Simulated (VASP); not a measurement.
# K3Ca (I4/mmm) in VASP: single point with PBEsol

Aim: the single point of K3Ca with PBEsol.

Program: VASP 6.6.1. These are calculated values, not measurements. Logs are shortened: lines on timing, memory, paths and dates and some standing lists are left out, and cuts for length are marked.

**1. The cell of the first run**

It takes space group I4/mmm (No. 139, tetragonal). The conventional cell has a = 6.192 Å, b = 6.192 Å, c = 13.348 Å, α = 90.00°, β = 90.00°, γ = 90.00°. K (site symmetry -4m2) has 8 K at 4.38 to 4.55 Å and 4 Ca at 4.55 Å within 5.7 Å. K (site symmetry 4/mmm) has 4 Ca at 4.38 Å and 8 K at 4.55 Å within 5.7 Å. Within 5.7 Å of Ca (site symmetry 4/mmm) lie 12 K at 4.38 to 4.55 Å.

**2. Single point, PBEsol (Ba replaced by Ca, lengths x 0.972, strained)**

Input file INCAR:

```
ALGO = Normal
EDIFF = 1E-6
ENCUT = 520
GGA = PS
ISIF = 2
ISMEAR = 0
LASPH = T
LCHARG = F
LREAL = F
LWAVE = F
NBANDS = 26
NELM = 100
PREC = Accurate
SIGMA = 0.1
```

Input file KPOINTS:

```
k-points
0
Gamma
  4 4 4
```

Input file POSCAR:

```
K3Ca
1.0
   -3.0957910513      3.0957910513      6.6738143957
    3.0957910513     -3.0957910513      6.6738143957
    3.0957910513      3.0957910513     -6.6738143957
K Ca
3 1
Direct
    0.7500000000      0.2500000000      0.5000000000
    0.2500000000      0.7500000000      0.5000000000
    0.5000000000      0.5000000000      0.0000000000
    0.0000000000      0.0000000000      0.0000000000
```

Potentials or basis: VASP PAW PBE potentials, release 64 (K_sv, Ca_sv).

On the command line:

```console
$ cat potpaw_PBE.64/K_sv/POTCAR potpaw_PBE.64/Ca_sv/POTCAR > POTCAR
$ mpirun -np 1 vasp_std > vasp.out
```

OUTCAR:

```text
EDIFF = 1E-6
   ENCUT = 520
   GGA = PS
   ISIF = 2
   ISMEAR = 0
   LASPH = T
   LREAL = F
   NELM = 100
   PREC = Accurate

 ion  position               nearest neighbor table
   1  0.750  0.250  0.500-
   2  0.250  0.750  0.500-
   3  0.500  0.500  0.000-
   4  0.000  0.000  0.000-

  LATTYP: Found a body centered tetragonal cell.
 ALAT       =     6.1915821026
 C/A-ratio  =     2.1557702975

  Lattice vectors:

 A1 = (  -3.0957910513,   3.0957910513,   6.6738143957)
 A2 = (   3.0957910513,  -3.0957910513,   6.6738143957)
 A3 = (   3.0957910513,   3.0957910513,  -6.6738143957)

Analysis of symmetry for initial positions (statically):
=====================================================================
 Subroutine PRICEL returns:
 Original cell was already a primitive cell.

 Routine SETGRP: Setting up the symmetry group for a
 body centered tetragonal supercell.

 Subroutine GETGRP returns: Found 16 space group operations
 (whereof 16 operations were pure point group operations)
 out of a pool of 16 trial point group operations.

The static configuration has the point symmetry D_4h.

Analysis of symmetry for dynamics (positions and initial velocities):
=====================================================================
 Subroutine PRICEL returns:
 Original cell was already a primitive cell.

 Routine SETGRP: Setting up the symmetry group for a
 body centered tetragonal supercell.

 Subroutine GETGRP returns: Found 16 space group operations
 (whereof 16 operations were pure point group operations)
 out of a pool of 16 trial point group operations.

The dynamic configuration has the point symmetry D_4h.

 Subroutine INISYM returns: Found 16 space group operations
 (whereof 16 operations are pure point group operations),
 and found     1 'primitive' translations

----------------------------------------------------------------------------------------

                                     Primitive cell

  volume of cell :     255.8453

  direct lattice vectors                    reciprocal lattice vectors
    -3.095791051  3.095791051  6.673814396     0.000000000  0.161509608  0.074919674
     3.095791051 -3.095791051  6.673814396     0.161509608  0.000000000  0.074919674
     3.095791051  3.095791051 -6.673814396     0.161509608  0.161509608  0.000000000

  length of vectors
     7.981706776  7.981706776  7.981706776     0.178040195  0.178040195  0.228409078

  position of ions in fractional coordinates (direct lattice)
     0.750000000  0.250000000  0.500000000
     0.250000000  0.750000000  0.500000000
     0.500000000  0.500000000  0.000000000
     0.000000000  0.000000000  0.000000000

  ion indices of the primitive-cell ions
   primitive index   ion index
                 1           1
                 2           2
                 3           3
                 4           4

----------------------------------------------------------------------------------------

 KPOINTS: k-points

Automatic generation of k-mesh.
 Grid dimensions read from file:
 generate k-points for:    4    4    4

 Generating k-lattice:

  Cartesian coordinates                     Fractional coordinates (reciprocal lattice)
     0.000000000  0.040377402  0.018729919     0.250000000  0.000000000 -0.000000000
     0.040377402  0.000000000  0.018729919     0.000000000  0.250000000 -0.000000000
     0.040377402  0.040377402  0.000000000     0.000000000  0.000000000  0.250000000

  Length of vectors
     0.044510049  0.044510049  0.057102270

  Shift w.r.t. Gamma in fractional coordinates (k-lattice)
     0.000000000  0.000000000  0.000000000

 Subroutine IBZKPT returns following result:
 ===========================================

 Found     13 irreducible k-points:

 Following reciprocal coordinates:
            Coordinates               Weight
  0.000000  0.000000  0.000000      1.000000
  0.250000  0.000000 -0.000000      8.000000
  0.500000  0.000000 -0.000000      4.000000
  0.250000  0.250000 -0.000000      8.000000
  0.500000  0.250000 -0.000000     16.000000
 -0.250000  0.250000  0.000000      4.000000
  0.500000  0.500000 -0.000000      2.000000
  0.250000  0.250000  0.250000      2.000000
 -0.250000  0.250000  0.250000      4.000000
  0.500000  0.500000  0.250000      4.000000
 -0.250000  0.500000  0.250000      8.000000
 -0.250000 -0.250000  0.250000      2.000000
  0.500000  0.500000  0.500000      1.000000
   k-points           NKPTS =     13   k-points in BZ     NKDIM =     13   number of bands    NBANDS=     26
   number of dos      NEDOS =    301   number of ions     NIONS =      4
   total plane-waves  NPLWV = 216000
   dimension x,y,z NGX =    60 NGY =   60 NGZ =   60
   dimension x,y,z NGXF=   120 NGYF=  120 NGZF=  120
   ions per type =               3   1
   NGX,Y,Z   is equivalent  to a cutoff of  12.50, 12.50, 12.50 a.u.
   NGXF,Y,Z  is equivalent  to a cutoff of  24.99, 24.99, 24.99 a.u.
 SYSTEM =  unknown system
   PREC   = accura    normal or accurate (medium, high low for compatibility)
   ISTART =      0    job   : 0-new  1-cont  2-samecut
   ICHARG =      2    charge: 1-file 2-atom 10-const
   ISPIN  =      1    spin polarized calculation?
   LNONCOLLINEAR =      F non collinear calculations
   LSORBIT =      F    spin-orbit coupling
   LASPH  =      T    aspherical Exc in radial PAW
   ENCUT  =  520.0 eV  38.22 Ry    6.18 a.u.  14.84 14.84 14.84*2*pi/ulx,y,z
   NELM   =    100;   NELMIN=  2; NELMDL= -5     # of ELM steps
   EDIFF  = 0.1E-05   stopping-criterion for ELM
   LREAL  =      F    real-space projection
   EDIFFG = 0.1E-04   stopping-criterion for IOM
   NSW    =      0    number of steps for IOM
   IBRION =     -1    ionic relax: 0-MD 1-quasi-New 2-CG
   NFREE  =      0    steps in history (QN), initial steepest desc. (CG)
   ISIF   =      2    stress and relaxation
   ISYM   =      2    0-nonsym 1-usesym 2-fastsym
   POTIM  = 0.5000    time-step for ionic-motion
   TEBEG  =    0.0;   TEEND  =   0.0 temperature during run
   PSTRESS=    0.0 pullay stress
   NELECT =      37.0000    total number of electrons
   NUPDOWN=      -1.0000    fix difference up-down
   EMIN   =  10.00;   EMAX   =-10.00  energy-range for DOS
   EFERMI =   0.00;   METHOD = LEGACY
   ISMEAR =     0;   SIGMA  =   0.10  broadening in eV -4-tet -1-fermi 0-gaus
   EFERMI_NEDOS =   21; number of points for ismear=-14 and -15
   IALGO  =     38    algorithm
   IMIX   =      4    mixing-type and parameters
     AMIX     =   0.40;   BMIX     =  1.00
     AMIX_MAG =   1.60;   BMIX_MAG =  1.00
  volume/ion in A,a.u.               =      63.96       431.63
  Fermi-wavevector in a.u.,A,eV,Ry     =   0.859309  1.623859 10.046716  0.738413
  Thomas-Fermi vector in A             =   1.976645
   LORBIT       =      0    0 simple, 1 ext, 2 COOP (PROOUT), +10 PAW based schemes
   GGA     = PS    functional components
   LHFCALC =     F    Hartree Fock is set to
   AEXX    =    0.0000 exact exchange contribution
   IVDW    =     0    specifies the selected vdW correction
   LEPSILON=     F    determine dielectric tensor
   LRPA    =     F    only Hartree local field effects (RPA)
 non-spin polarized calculation
 Gauss-broadening in eV      SIGMA  =   0.10
  energy-cutoff  :      520.00
  volume of cell :      255.85
 maximum number of plane-waves:      6920
   NGX = 29   NGY = 29   NGZ = 29

 number of electron      36.9999998 magnetization

 Free energy of the ion-electron system (eV)
  ---------------------------------------------------
  ext. energy  EPLUGINS =         0.00000000
  ---------------------------------------------------
  free energy    TOTEN  =        -4.84539839 eV

  energy without entropy =       -4.81406665  energy(sigma->0) =       -4.82973252

 E-fermi :   0.1848     XC(G=0):  -6.1963

 val. band max:        0.1469959089   @ k =   0.5000   0.2500  -0.0000
 cond. band min:       0.2421750962   @ k =   0.2500   0.2500  -0.0000
 fundamental gap:      0.0951791873
 Fermi energy:         0.1848155044

 k-point     1 :       0.0000    0.0000    0.0000
  band No.  band energies     occupation
      1     -43.0688      2.00000
      2     -31.4981      2.00000
      3     -31.4909      2.00000
      4     -31.4624      2.00000
      5     -24.0878      2.00000
      6     -24.0876      2.00000
[... 18 lines left out ...]
     25       1.6719      0.00000
     26       1.7374      0.00000

 k-point     2 :       0.2500    0.0000   -0.0000
  band No.  band energies     occupation
      1     -43.0688      2.00000
      2     -31.4970      2.00000
      3     -31.4919      2.00000
      4     -31.4625      2.00000
      5     -24.0878      2.00000
      6     -24.0877      2.00000
[... 18 lines left out ...]
     25       1.7570      0.00000
     26       2.0772      0.00000

 k-point     3 :       0.5000    0.0000   -0.0000
  band No.  band energies     occupation
      1     -43.0688      2.00000
      2     -31.4944      2.00000
      3     -31.4944      2.00000
      4     -31.4625      2.00000
      5     -24.0878      2.00000
      6     -24.0877      2.00000
[... 18 lines left out ...]
     25       1.8107      0.00000
     26       2.3183      0.00000

 k-point     4 :       0.2500    0.2500   -0.0000
  band No.  band energies     occupation
      1     -43.0688      2.00000
      2     -31.4961      2.00000
      3     -31.4926      2.00000
      4     -31.4625      2.00000
      5     -24.0878      2.00000
      6     -24.0877      2.00000
[... 18 lines left out ...]
     25       1.7900      0.00000
     26       2.2231      0.00000
[... 177 lines left out ...]
      1     -43.0688      2.00000
      2     -31.4968      2.00000
      3     -31.4919      2.00000
      4     -31.4626      2.00000
      5     -24.0878      2.00000
      6     -24.0877      2.00000
[... 18 lines left out ...]
     25       1.7155      0.00000
     26       2.3564      0.00000

 k-point    12 :      -0.2500   -0.2500    0.2500
  band No.  band energies     occupation
      1     -43.0688      2.00000
      2     -31.4979      2.00000
      3     -31.4909      2.00000
      4     -31.4625      2.00000
      5     -24.0878      2.00000
      6     -24.0876      2.00000
[... 18 lines left out ...]
     25       1.6261      0.00000
     26       1.9172      0.00000

 k-point    13 :       0.5000    0.5000    0.5000
  band No.  band energies     occupation
      1     -43.0688      2.00000
      2     -31.4978      2.00000
      3     -31.4909      2.00000
      4     -31.4626      2.00000
      5     -24.0878      2.00000
      6     -24.0876      2.00000
[... 18 lines left out ...]
     25       1.5693      0.00000
     26       2.1661      0.00000

------------------------ aborting loop because EDIFF is reached ----------------------------------------

  FORCE on cell =-STRESS in cart. coord.  units (eV):
  Direction    XX          YY          ZZ          XY          YZ          ZX
  --------------------------------------------------------------------------------------
  -------------------------------------------------------------------------------------
  Total       -0.2373361     -0.2373361     -0.7602936      0.0000000      0.0000000      0.0000000
  in kB       -1.4862678     -1.4862678     -4.7611791      0.0000000      0.0000000      0.0000000
  external PRESSURE =      -2.5779049 kB  Pullay stress =       0.0000000 kB

 VOLUME and BASIS-vectors are now :
 -----------------------------------------------------------------------------
  energy-cutoff  :      520.00
  volume of cell :      255.85
      direct lattice vectors                 reciprocal lattice vectors
    -3.095791051  3.095791051  6.673814396     0.000000000  0.161509608  0.074919674
     3.095791051 -3.095791051  6.673814396     0.161509608  0.000000000  0.074919674
     3.095791051  3.095791051 -6.673814396     0.161509608  0.161509608  0.000000000

 POSITION                                       TOTAL-FORCE (eV/Angst)
 -----------------------------------------------------------------------------------
      0.00000      3.09579      3.33691         0.000000      0.000000     -0.000000
      3.09579      0.00000      3.33691        -0.000000     -0.000000      0.000000
      0.00000      0.00000      6.67381        -0.000000      0.000000      0.000000
      0.00000      0.00000      0.00000        -0.000000      0.000000      0.000000
 -----------------------------------------------------------------------------------
    total drift:                               -0.000000     -0.000000      0.000000

  FREE ENERGIE OF THE ION-ELECTRON SYSTEM (eV)
  ---------------------------------------------------
  free  energy   TOTEN  =        -4.8453983886 eV

  energy  without entropy=       -4.8140666538  energy(sigma->0) =       -4.82973252
```

It took 70 s on 1 thread of Intel Xeon Platinum 8488C (Sapphire Rapids), shared host; peak memory 0.52 GiB.

Results:

- Free energy: -4.8454 eV
- Pressure: -0.3 GPa
- Band gap on the k mesh: zero (an odd number of electrons rules out a gap without spin polarisation)

Levels at points of the mesh, in eV from the Fermi level:
| k point | band 16 | band 17 | band 18 | band 19 | band 20 | band 21 |
| --- | --- | --- | --- | --- | --- | --- |
| (0.00, 0.00, 0.00) | -15.18 | -2.67 | 0.28 | 0.63 | 0.74 | 1.07 |
| (0.50, 0.00, 0.00) | -15.18 | -1.62 | -1.11 | 0.21 | 0.23 | 0.96 |
| (0.50, 0.50, 0.00) | -15.17 | -1.01 | -0.46 | -0.04 | 0.12 | 0.23 |
| (0.50, 0.50, 0.50) | -15.19 | -1.99 | -1.42 | 0.40 | 0.57 | 1.15 |

Caveat: the cell differs from its parent crystal (Ba replaced by Ca, lengths x 0.972, strained); the PAW data sets were made with another functional, which shifts forces and pressure a little.

The gap in the log of VASP goes by the Fermi energy; the results here count the filled bands.